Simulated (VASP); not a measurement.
A run of VASP 6.6.1 is set up as follows.

Contents of INCAR:

```
SYSTEM = Na3Li
  PREC = Accurate
  ENCUT = 520
  EDIFF = 1E-7
  ISMEAR = 0
  SIGMA = 0.1
  LREAL = .False.
  LASPH = .True.
  NELM = 100
  ALGO = Fast
  ISIF = 2
  LWAVE = .False.
  LCHARG = .True.
  GGA = PE
  LELF = .True.
  LVHAR = .True.
  NBANDS = 20
```

Contents of KPOINTS:

```
regular mesh
0
Gamma
  8 8 8
  0 0 0
```

File POSCAR:

```
Na3Li
1.0
    5.6390912030      0.0000000000      0.0000000000
    0.0000000000      5.6390912030      0.0000000000
    0.0000000000      0.0000000000      5.6390912030
Na Li
3 1
Direct
    0.0000000000      0.5000000000      0.5000000000
    0.5000000000      0.0000000000      0.5000000000
    0.5000000000      0.5000000000      0.0000000000
    0.0000000000      0.0000000000      0.0000000000
```

Potentials or basis: VASP PAW PBE potentials, release 64 (Na_pv, Li_sv).

The run is started by

```bash
$ cat potpaw_PBE.64/Na_pv/POTCAR potpaw_PBE.64/Li_sv/POTCAR > POTCAR
$ mpirun -np 1 vasp_std > vasp.out
```

Estimate the band gap on the k mesh.

none (metal or under the smearing width).

The PBE single point behind this (4 atoms in its input) needed 2.3 min on one MPI rank of Intel Xeon Platinum 8488C (Sapphire Rapids). The host was shared, so the time is rough.
